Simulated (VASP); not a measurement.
# SrFeO3: convergence with the smearing and precision settings

A convergence test on SrFeO3: the smearing and precision settings. The series runs use PBEsol. The smearing tried: ISMEAR = -1, SIGMA = 0.01; ISMEAR = -1, SIGMA = 0.05; ISMEAR = -1, SIGMA = 0.1; ISMEAR = -1, SIGMA = 0.2; ISMEAR = -1, SIGMA = 0.5; ISMEAR = 2, SIGMA = 0.01; ISMEAR = 2, SIGMA = 0.05; ISMEAR = 2, SIGMA = 0.1; ISMEAR = 2, SIGMA = 0.2; ISMEAR = 2, SIGMA = 0.5; ISMEAR = -5. The precision settings tried: PREC = Low; PREC = Medium; PREC = Normal; PREC = Single; PREC = Accurate; LREAL = Auto; ADDGRID = .TRUE.; LASPH = .FALSE.. The start is a computed cell from the Materials Project.

Calculated with VASP 6.6.1; PBEsol, spin-polarised from a ferromagnetic start (one magnetic atom a cell); plane waves and PAW (Sr_sv, Fe, O).

Report form: the programs' logs are mostly left out.

**1. The starting structure**

Symmetry: Pm-3m, No. 221, cubic system. The conventional cell has a = 3.829 Å, b = 3.829 Å, c = 3.829 Å, α = 90.00°, β = 90.00°, γ = 90.00°. Nearest to Sr lie 12 O at 2.71 Å. Fe has 6 O at 1.91 Å nearest. O has 2 Fe at 1.91 Å and 4 Sr at 2.71 Å nearest. Farther neighbours and most contacts between anions are not listed.

Coordinates:

```
Sr Fe O
1.0
     3.82881    0.00000    0.00000
     0.00000    3.82881    0.00000
     0.00000    0.00000    3.82881
Sr Fe O
1 1 3
Cartesian
  0.0000 0.0000 0.0000
  1.9144 1.9144 1.9144
  0.0000 1.9144 1.9144
  1.9144 0.0000 1.9144
  1.9144 1.9144 0.0000
```

**2. Smearing: ISMEAR = -1, SIGMA = 0.01**

Smearing steadies the sum over the Fermi surface at the price of an entropy term. PBEsol restores the gradient expansion of exchange and is tuned for the cells of solids.

Contents of INCAR:

```
SYSTEM = SrFeO3
PREC = Accurate
ENCUT = 520
EDIFF = 1E-06
NELM = 100
ISMEAR = -1
SIGMA = 0.01
LREAL = .FALSE.
ALGO = Normal
GGA = PS
NBANDS = 28
ISPIN = 2
MAGMOM = 0 3 0 0 0
LASPH = .TRUE.
LMAXMIX = 4
LORBIT = 11
LWAVE = .FALSE.
LCHARG = .FALSE.
KPAR = 4
ISIF = 2
```

Contents of POSCAR:

```
SrFeO3
1.0
    3.8288137933      0.0000000000      0.0000000000
    0.0000000000      3.8288137933      0.0000000000
    0.0000000000      0.0000000000      3.8288137933
Sr Fe O
1 1 3
Direct
    0.0000000000      0.0000000000      0.0000000000
    0.5000000000      0.5000000000      0.5000000000
    0.0000000000      0.5000000000      0.5000000000
    0.5000000000      0.0000000000      0.5000000000
    0.5000000000      0.5000000000      0.0000000000
```

Contents of KPOINTS:

```
Automatic mesh
0
Gamma
6 6 6
0 0 0
```

PAW data sets: Sr_sv, Fe and O (PBE family, release 64).

Launch:

```sh
> mpirun -np 4 vasp_std
```

Run time: 34 s. Hardware: 4 MPI ranks of AMD EPYC 7R43, shared host; peak memory 0.66 GiB; 1.9 min of CPU time.

The cell holds one magnetic atom, so no antiferromagnetic order fits into it. Experiment finds antiferromagnetic order in this phase (below 133 K, arxiv:1207.0921), so this ferromagnetic run describes another state. The k-mesh is coarse for a metal. The PAW data sets were made with PBE, which is usual practice but a small mismatch for other functionals. Oxides and halides of Fe are often magnetic insulators, and a metal at this level, without U or exact exchange, may be an artefact.

Numbers from this step:

| Quantity | Value |
| --- | --- |
| SCF cycles | 20 |
| electrons | 36 |
| bands | 28 |
| irreducible k-points | 20 |
| symmetry operations | 48 |
| free energy (TOTEN) | -36.66 eV |
| energy at zero smearing | -36.66 eV |
| Fermi energy | 3.656 eV |
| pressure | -5.103 GPa |
| moment of the cell, from the last line of the log | 3.307 μB |
| metallic | yes |

Spin moment in the PAW sphere by atom:

```csv
atom,spin moment in the PAW sphere (μB)
Sr1,0.01
Fe2,2.70
O3,0.14
O4,0.14
O5,0.14
```

The series starts at -7.3311 eV an atom and -5.10 GPa, after 20 cycles in 34 s. The entropy term T·S comes to 0.30 meV an atom in size.

**3. Smearing: ISMEAR = -1, SIGMA = 0.05**

INCAR: that of step 2 with these lines changed.

```diff
@@ -6,3 +6,3 @@
 ISMEAR = -1
-SIGMA = 0.01
+SIGMA = 0.05
 LREAL = .FALSE.
```

POSCAR is that of step 2.

KPOINTS is that of step 2.

Launch:

```sh
> mpirun -np 4 vasp_std
```

The job ended after 32 s (4 MPI ranks; peak memory 0.68 GiB).

Against the run before the energy at zero width moves by -0.51 meV an atom and the pressure by +0.14 GPa, after 16 cycles in 32 s. The entropy term T·S comes to 4.18 meV an atom in size.

**4. Smearing: ISMEAR = -1, SIGMA = 0.1**

INCAR: that of step 3 with these lines changed.

```diff
@@ -6,3 +6,3 @@
 ISMEAR = -1
-SIGMA = 0.05
+SIGMA = 0.1
 LREAL = .FALSE.
```

POSCAR is that of step 3.

KPOINTS is that of step 3.

Launch:

```sh
> mpirun -np 4 vasp_std
```

Elapsed: 30 s, on 4 MPI ranks; peak memory 0.66 GiB.

Against the run before the energy at zero width moves by -1.05 meV an atom and the pressure by -0.09 GPa, after 16 cycles in 30 s. The entropy term T·S comes to 12.77 meV an atom in size.

**5. Smearing: ISMEAR = -1, SIGMA = 0.2**

INCAR: that of step 4 with these lines changed.

```diff
@@ -6,3 +6,3 @@
 ISMEAR = -1
-SIGMA = 0.1
+SIGMA = 0.2
 LREAL = .FALSE.
```

POSCAR is that of step 4.

KPOINTS is that of step 4.

Launch:

```sh
> mpirun -np 4 vasp_std
```

Elapsed: 30 s, on 4 MPI ranks; peak memory 0.69 GiB.

Against the run before the energy at zero width moves by -0.56 meV an atom and the pressure by +0.24 GPa, after 16 cycles in 30 s. The entropy term T·S comes to 46.46 meV an atom in size.

**6. Smearing: ISMEAR = -1, SIGMA = 0.5**

INCAR: that of step 5 with these lines changed.

```diff
@@ -6,3 +6,3 @@
 ISMEAR = -1
-SIGMA = 0.2
+SIGMA = 0.5
 LREAL = .FALSE.
```

POSCAR is that of step 5.

KPOINTS is that of step 5.

Launch:

```sh
> mpirun -np 4 vasp_std
```

It took 34 s on 4 MPI ranks; peak memory 0.69 GiB.

Against the run before the energy at zero width moves by +39.82 meV an atom and the pressure by +1.24 GPa, after 18 cycles in 34 s. The entropy term T·S comes to 451.10 meV an atom in size.

**7. Smearing: ISMEAR = 2, SIGMA = 0.01**

INCAR: that of step 6 with these lines changed.

```diff
@@ -5,4 +5,4 @@
 NELM = 100
-ISMEAR = -1
-SIGMA = 0.5
+ISMEAR = 2
+SIGMA = 0.01
 LREAL = .FALSE.
```

POSCAR is that of step 6.

KPOINTS is that of step 6.

Launch:

```sh
> mpirun -np 4 vasp_std
```

Wall time 33 s (4 MPI ranks); peak memory 0.69 GiB; 1.7 min of CPU time.

Against the first of the series the energy at zero width moves by -0.01 meV an atom and the pressure by +0.36 GPa, after 18 cycles in 33 s. The entropy term T·S comes to 0.01 meV an atom in size.

**8. Smearing: ISMEAR = 2, SIGMA = 0.05**

INCAR: that of step 7 with these lines changed.

```diff
@@ -6,3 +6,3 @@
 ISMEAR = 2
-SIGMA = 0.01
+SIGMA = 0.05
 LREAL = .FALSE.
```

POSCAR is that of step 7.

KPOINTS is that of step 7.

Launch:

```sh
> mpirun -np 4 vasp_std
```

Wall time 40 s (4 MPI ranks); peak memory 0.68 GiB; 2.1 min of CPU time.

Against the run before the energy at zero width moves by -0.03 meV an atom and the pressure by -0.55 GPa, after 19 cycles in 40 s. The entropy term T·S comes to 0.06 meV an atom in size.

**9. Smearing: ISMEAR = 2, SIGMA = 0.1**

INCAR: that of step 8 with these lines changed.

```diff
@@ -6,3 +6,3 @@
 ISMEAR = 2
-SIGMA = 0.05
+SIGMA = 0.1
 LREAL = .FALSE.
```

POSCAR is that of step 8.

KPOINTS is that of step 8.

Launch:

```sh
> mpirun -np 4 vasp_std
```

The job ended after 31 s (4 MPI ranks; peak memory 0.67 GiB).

Against the run before the energy at zero width moves by +0.01 meV an atom and the pressure by +0.55 GPa, after 17 cycles in 31 s. The entropy term T·S comes to 0.56 meV an atom in size.

**10. Smearing: ISMEAR = 2, SIGMA = 0.2**

INCAR: that of step 9 with these lines changed.

```diff
@@ -6,3 +6,3 @@
 ISMEAR = 2
-SIGMA = 0.1
+SIGMA = 0.2
 LREAL = .FALSE.
```

POSCAR is that of step 9.

KPOINTS is that of step 9.

Launch:

```sh
> mpirun -np 4 vasp_std
```

Elapsed: 27 s, on 4 MPI ranks; peak memory 0.71 GiB.

Against the run before the energy at zero width moves by -0.41 meV an atom and the pressure by -0.10 GPa, after 16 cycles in 27 s. The entropy term T·S comes to 0.71 meV an atom in size.

**11. Smearing: ISMEAR = 2, SIGMA = 0.5**

INCAR: that of step 10 with these lines changed.

```diff
@@ -6,3 +6,3 @@
 ISMEAR = 2
-SIGMA = 0.2
+SIGMA = 0.5
 LREAL = .FALSE.
```

POSCAR is that of step 10.

KPOINTS is that of step 10.

Launch:

```sh
> mpirun -np 4 vasp_std
```

Wall time 27 s (4 MPI ranks); peak memory 0.68 GiB; 85 s of CPU time.

Against the run before the energy at zero width moves by -1.90 meV an atom and the pressure by -0.28 GPa, after 16 cycles in 27 s. The entropy term T·S comes to 6.74 meV an atom in size.

**12. Smearing: ISMEAR = -5**

INCAR: that of step 11 with these lines changed.

```diff
@@ -5,4 +5,4 @@
 NELM = 100
-ISMEAR = 2
-SIGMA = 0.5
+ISMEAR = -5
+SIGMA = 0.05
 LREAL = .FALSE.
```

POSCAR is that of step 11.

KPOINTS is that of step 11.

Launch:

```sh
> mpirun -np 4 vasp_std
```

Elapsed: 30 s, on 4 MPI ranks; peak memory 0.69 GiB; 94 s of CPU time.

With tetrahedra the forces and stress of a metal are not exact derivatives of the energy.

Against the first of the series the energy at zero width moves by -4.32 meV an atom and the pressure by +0.76 GPa, after 18 cycles in 30 s.

**13. The smearing series as a table**

This step: convergence of PBEsol results with the smearing; plane waves and PAW (VASP 6.6.1).

No new run; the numbers come from the runs before.

One cell and one 6×6×6 mesh. Free energy against width, by row:

```csv
Fermi-Dirac width σ (eV),free energy less that at the narrowest width (meV/atom)
0.01,0
0.05,-2.45
0.1,-7.8
0.2,-25.2
0.5,-187.7
```

Differences are taken from the run with ISMEAR = -1, SIGMA = 0.01. Results of the series, by row:

```csv
setting,status,energy less the reference (meV/atom),pressure (GPa),moment (μB),SCF cycles,wall time (s)
"ISMEAR = -1, SIGMA = 0.01",converged,0,-5.103,3.307,20,34
"ISMEAR = -1, SIGMA = 0.05",converged,-0.5099,-4.961,3.353,16,32
"ISMEAR = -1, SIGMA = 0.1",converged,-1.561,-5.047,3.312,16,30
"ISMEAR = -1, SIGMA = 0.2",converged,-2.118,-4.812,3.266,16,30
"ISMEAR = -1, SIGMA = 0.5",converged,37.71,-3.568,2.151,18,34
"ISMEAR = 2, SIGMA = 0.01",converged,-0.01419,-4.745,3.39,18,33
"ISMEAR = 2, SIGMA = 0.05",converged,-0.04029,-5.298,3.269,19,40
"ISMEAR = 2, SIGMA = 0.1",converged,-0.03208,-4.752,3.398,17,31
"ISMEAR = 2, SIGMA = 0.2",converged,-0.4467,-4.856,3.384,16,27
"ISMEAR = 2, SIGMA = 0.5",converged,-2.347,-5.14,3.296,16,27
ISMEAR = -5,converged,-4.324,-4.341,3.502,18,30
```

**14. Precision settings: PREC = Low**

This step: PBEsol, spin-polarised from a ferromagnetic start (one magnetic atom a cell); plane waves and PAW (Sr_sv, Fe, O) (VASP 6.6.1).

PREC sets the FFT grids, and LREAL, ADDGRID and LASPH trade speed for accuracy.

INCAR: that of step 12 with these lines changed.

```diff
@@ -1,3 +1,3 @@
 SYSTEM = SrFeO3
-PREC = Accurate
+PREC = Low
 ENCUT = 520
@@ -5,3 +5,3 @@
 NELM = 100
-ISMEAR = -5
+ISMEAR = -1
 SIGMA = 0.05
```

POSCAR is that of step 12.

KPOINTS is that of step 12.

Launch:

```sh
> mpirun -np 4 vasp_std
```

The job ended after 18 s (4 MPI ranks; peak memory 0.51 GiB).

Numbers from this step:

- SCF cycles: 16
- free energy (TOTEN): -36.67 eV
- energy at zero smearing: -36.66 eV
- Fermi energy: 3.669 eV
- pressure: -4.891 GPa
- moment of the cell, from the last line of the log: 3.356 μB

Spin moment in the PAW sphere by atom:

```csv
atom,spin moment in the PAW sphere (μB)
Sr1,0.01
Fe2,2.73
O3,0.14
O4,0.14
O5,0.14
```

The series starts at -7.3328 eV an atom and -4.89 GPa, after 16 cycles in 18 s.

**15. Precision settings: PREC = Medium**

INCAR: that of step 14 with these lines changed.

```diff
@@ -1,3 +1,3 @@
 SYSTEM = SrFeO3
-PREC = Low
+PREC = Medium
 ENCUT = 520
```

POSCAR is that of step 14.

KPOINTS is that of step 14.

Launch:

```sh
> mpirun -np 4 vasp_std
```

Run time: 21 s. Hardware: 4 MPI ranks; peak memory 0.51 GiB; 62 s of CPU time.

Against the first of the series the energy moves by +1.03 meV an atom and the pressure by -0.07 GPa, after 16 cycles in 21 s.

**16. Precision settings: PREC = Normal**

INCAR: that of step 15 with these lines changed.

```diff
@@ -1,3 +1,3 @@
 SYSTEM = SrFeO3
-PREC = Medium
+PREC = Normal
 ENCUT = 520
```

POSCAR is that of step 15.

KPOINTS is that of step 15.

Launch:

```sh
> mpirun -np 4 vasp_std
```

Run time: 20 s. Hardware: 4 MPI ranks; peak memory 0.6 GiB; 63 s of CPU time.

Against the first of the series the energy moves by +1.17 meV an atom and the pressure by -0.08 GPa, after 16 cycles in 20 s.

**17. Precision settings: PREC = Single**

INCAR: that of step 16 with these lines changed.

```diff
@@ -1,3 +1,3 @@
 SYSTEM = SrFeO3
-PREC = Normal
+PREC = Single
 ENCUT = 520
```

POSCAR is that of step 16.

KPOINTS is that of step 16.

Launch:

```sh
> mpirun -np 4 vasp_std
```

The job ended after 23 s (4 MPI ranks; peak memory 0.51 GiB; 72 s of CPU time).

Against the first of the series the energy moves by +0.64 meV an atom and the pressure by -0.03 GPa, after 16 cycles in 23 s.

**18. Precision settings: PREC = Accurate**

INCAR: that of step 17 with these lines changed.

```diff
@@ -1,3 +1,3 @@
 SYSTEM = SrFeO3
-PREC = Single
+PREC = Accurate
 ENCUT = 520
```

POSCAR is that of step 17.

KPOINTS is that of step 17.

Launch:

```sh
> mpirun -np 4 vasp_std
```

Wall time 21 s (4 MPI ranks); peak memory 0.71 GiB; 80 s of CPU time.

Against the first of the series the energy moves by +1.17 meV an atom and the pressure by -0.07 GPa, after 16 cycles in 21 s.

**19. Precision settings: LREAL = Auto**

INCAR: that of step 18 with these lines changed.

```diff
@@ -7,3 +7,3 @@
 SIGMA = 0.05
-LREAL = .FALSE.
+LREAL = Auto
 ALGO = Normal
```

POSCAR is that of step 18.

KPOINTS is that of step 18.

Launch:

```sh
> mpirun -np 4 vasp_std
```

Run time: 29 s. Hardware: 4 MPI ranks; peak memory 0.68 GiB; 1.9 min of CPU time.

Against PREC = Accurate, on which this run builds, the energy moves by -0.25 meV an atom and the pressure by -0.01 GPa, after 16 cycles in 29 s.

**20. Precision settings: ADDGRID on**

INCAR: that of step 19 with these lines changed.

```diff
@@ -7,3 +7,3 @@
 SIGMA = 0.05
-LREAL = Auto
+LREAL = .FALSE.
 ALGO = Normal
@@ -20 +20,2 @@
 ISIF = 2
+ADDGRID = .TRUE.
```

POSCAR is that of step 19.

KPOINTS is that of step 19.

Launch:

```sh
> mpirun -np 4 vasp_std
```

The job ended after 30 s (4 MPI ranks; peak memory 0.97 GiB).

Against PREC = Accurate, on which this run builds, the energy moves by -0.01 meV an atom while the pressure stays within 0.01 GPa, after 16 cycles in 30 s.

**21. Precision settings: LASPH off**

INCAR: that of step 20 with these lines changed.

```diff
@@ -13,3 +13,3 @@
 MAGMOM = 0 3 0 0 0
-LASPH = .TRUE.
+LASPH = .FALSE.
 LMAXMIX = 4
@@ -20,2 +20 @@
 ISIF = 2
-ADDGRID = .TRUE.
```

POSCAR is that of step 20.

KPOINTS is that of step 20.

Launch:

```sh
> mpirun -np 4 vasp_std
```

It took 19 s on 4 MPI ranks; peak memory 0.69 GiB.

Against PREC = Accurate, on which this run builds, the energy moves by +2.78 meV an atom and the pressure by +0.20 GPa, after 17 cycles in 19 s.

**22. The precision settings series as a table**

This step: convergence of PBEsol results with the precision; plane waves and PAW (VASP 6.6.1).

Derived from the runs above.

Differences are taken from the run with PREC = Normal. Results of the series, by row:

```csv
setting,status,energy less the reference (meV/atom),pressure (GPa),moment (μB),SCF cycles,wall time (s)
PREC = Low,converged,-1.168,-4.891,3.356,16,18.2
PREC = Medium,converged,-0.1363,-4.966,3.353,16,21
PREC = Normal,converged,0,-4.969,3.353,16,20
PREC = Single,converged,-0.5258,-4.92,3.353,16,23
PREC = Accurate,converged,0.00255,-4.961,3.353,16,21
LREAL = Auto,converged,-0.2507,-4.975,3.353,16,29
ADDGRID = .TRUE.,converged,-0.00389,-4.963,3.353,16,30
LASPH = .FALSE.,converged,2.785,-4.764,3.39,17,19.2
```

**23. What came out**

| Property | Result |
| --- | --- |
| spread of the pressure over the smearing | 1.73 GPa |
| spread of the energy over the smearing | 42.0 meV/atom |
| spread of the pressure over the precision settings | 0.211 GPa |
| spread of the energy over the precision settings | 3.95 meV/atom |

What this shows: The usual rule keeps the entropy term T·S under 1 meV an atom, which holds up to a width of 0.01 eV for Fermi-Dirac and 0.2 eV for second-order Methfessel-Paxton. That rule is made for Methfessel-Paxton; with the other schemes the zero-width estimate is the energy to use. Farthest in energy from the narrowest smearing lies ISMEAR = -1, SIGMA = 0.5 (+37.7 meV an atom, +1.54 GPa). On a fixed mesh a narrow width is not the exact answer for a metal: it samples the Fermi surface more noisily. Among the precision settings, LASPH = .FALSE. moves the energy most against PREC = Accurate (+2.8 meV an atom), and LASPH = .FALSE. the pressure (+0.20 GPa). No setting beats the 21 s of PREC = Accurate by a fifth or more; the slowest converged run is ADDGRID = .TRUE., at 30 s. On a shared host such times are rough. LREAL = Auto is slower here: projection in real space pays only in large cells. Forces vanish by symmetry in this cell, so the series can't test them.

[Lines on the potential files, build, host, timing and source positions are cut from VASP's logs without a mark.]

[Logs are printed without paths, hosts, clocks, repeated set-up lines and the standing remarks that a program may print on its own settings, such as how far it seeks lower states.]

[Hosts, paths, dates, database ids (printed as entryN), source tags and the programs' standing remarks are cut or masked in the printed files.]

[A measured line is paired with the nearest computed mode of its activity, which favours agreement.]

[In band tables of VASP the shares of atoms and orbitals are scaled to a sum of 1 inside the atoms' spheres.]
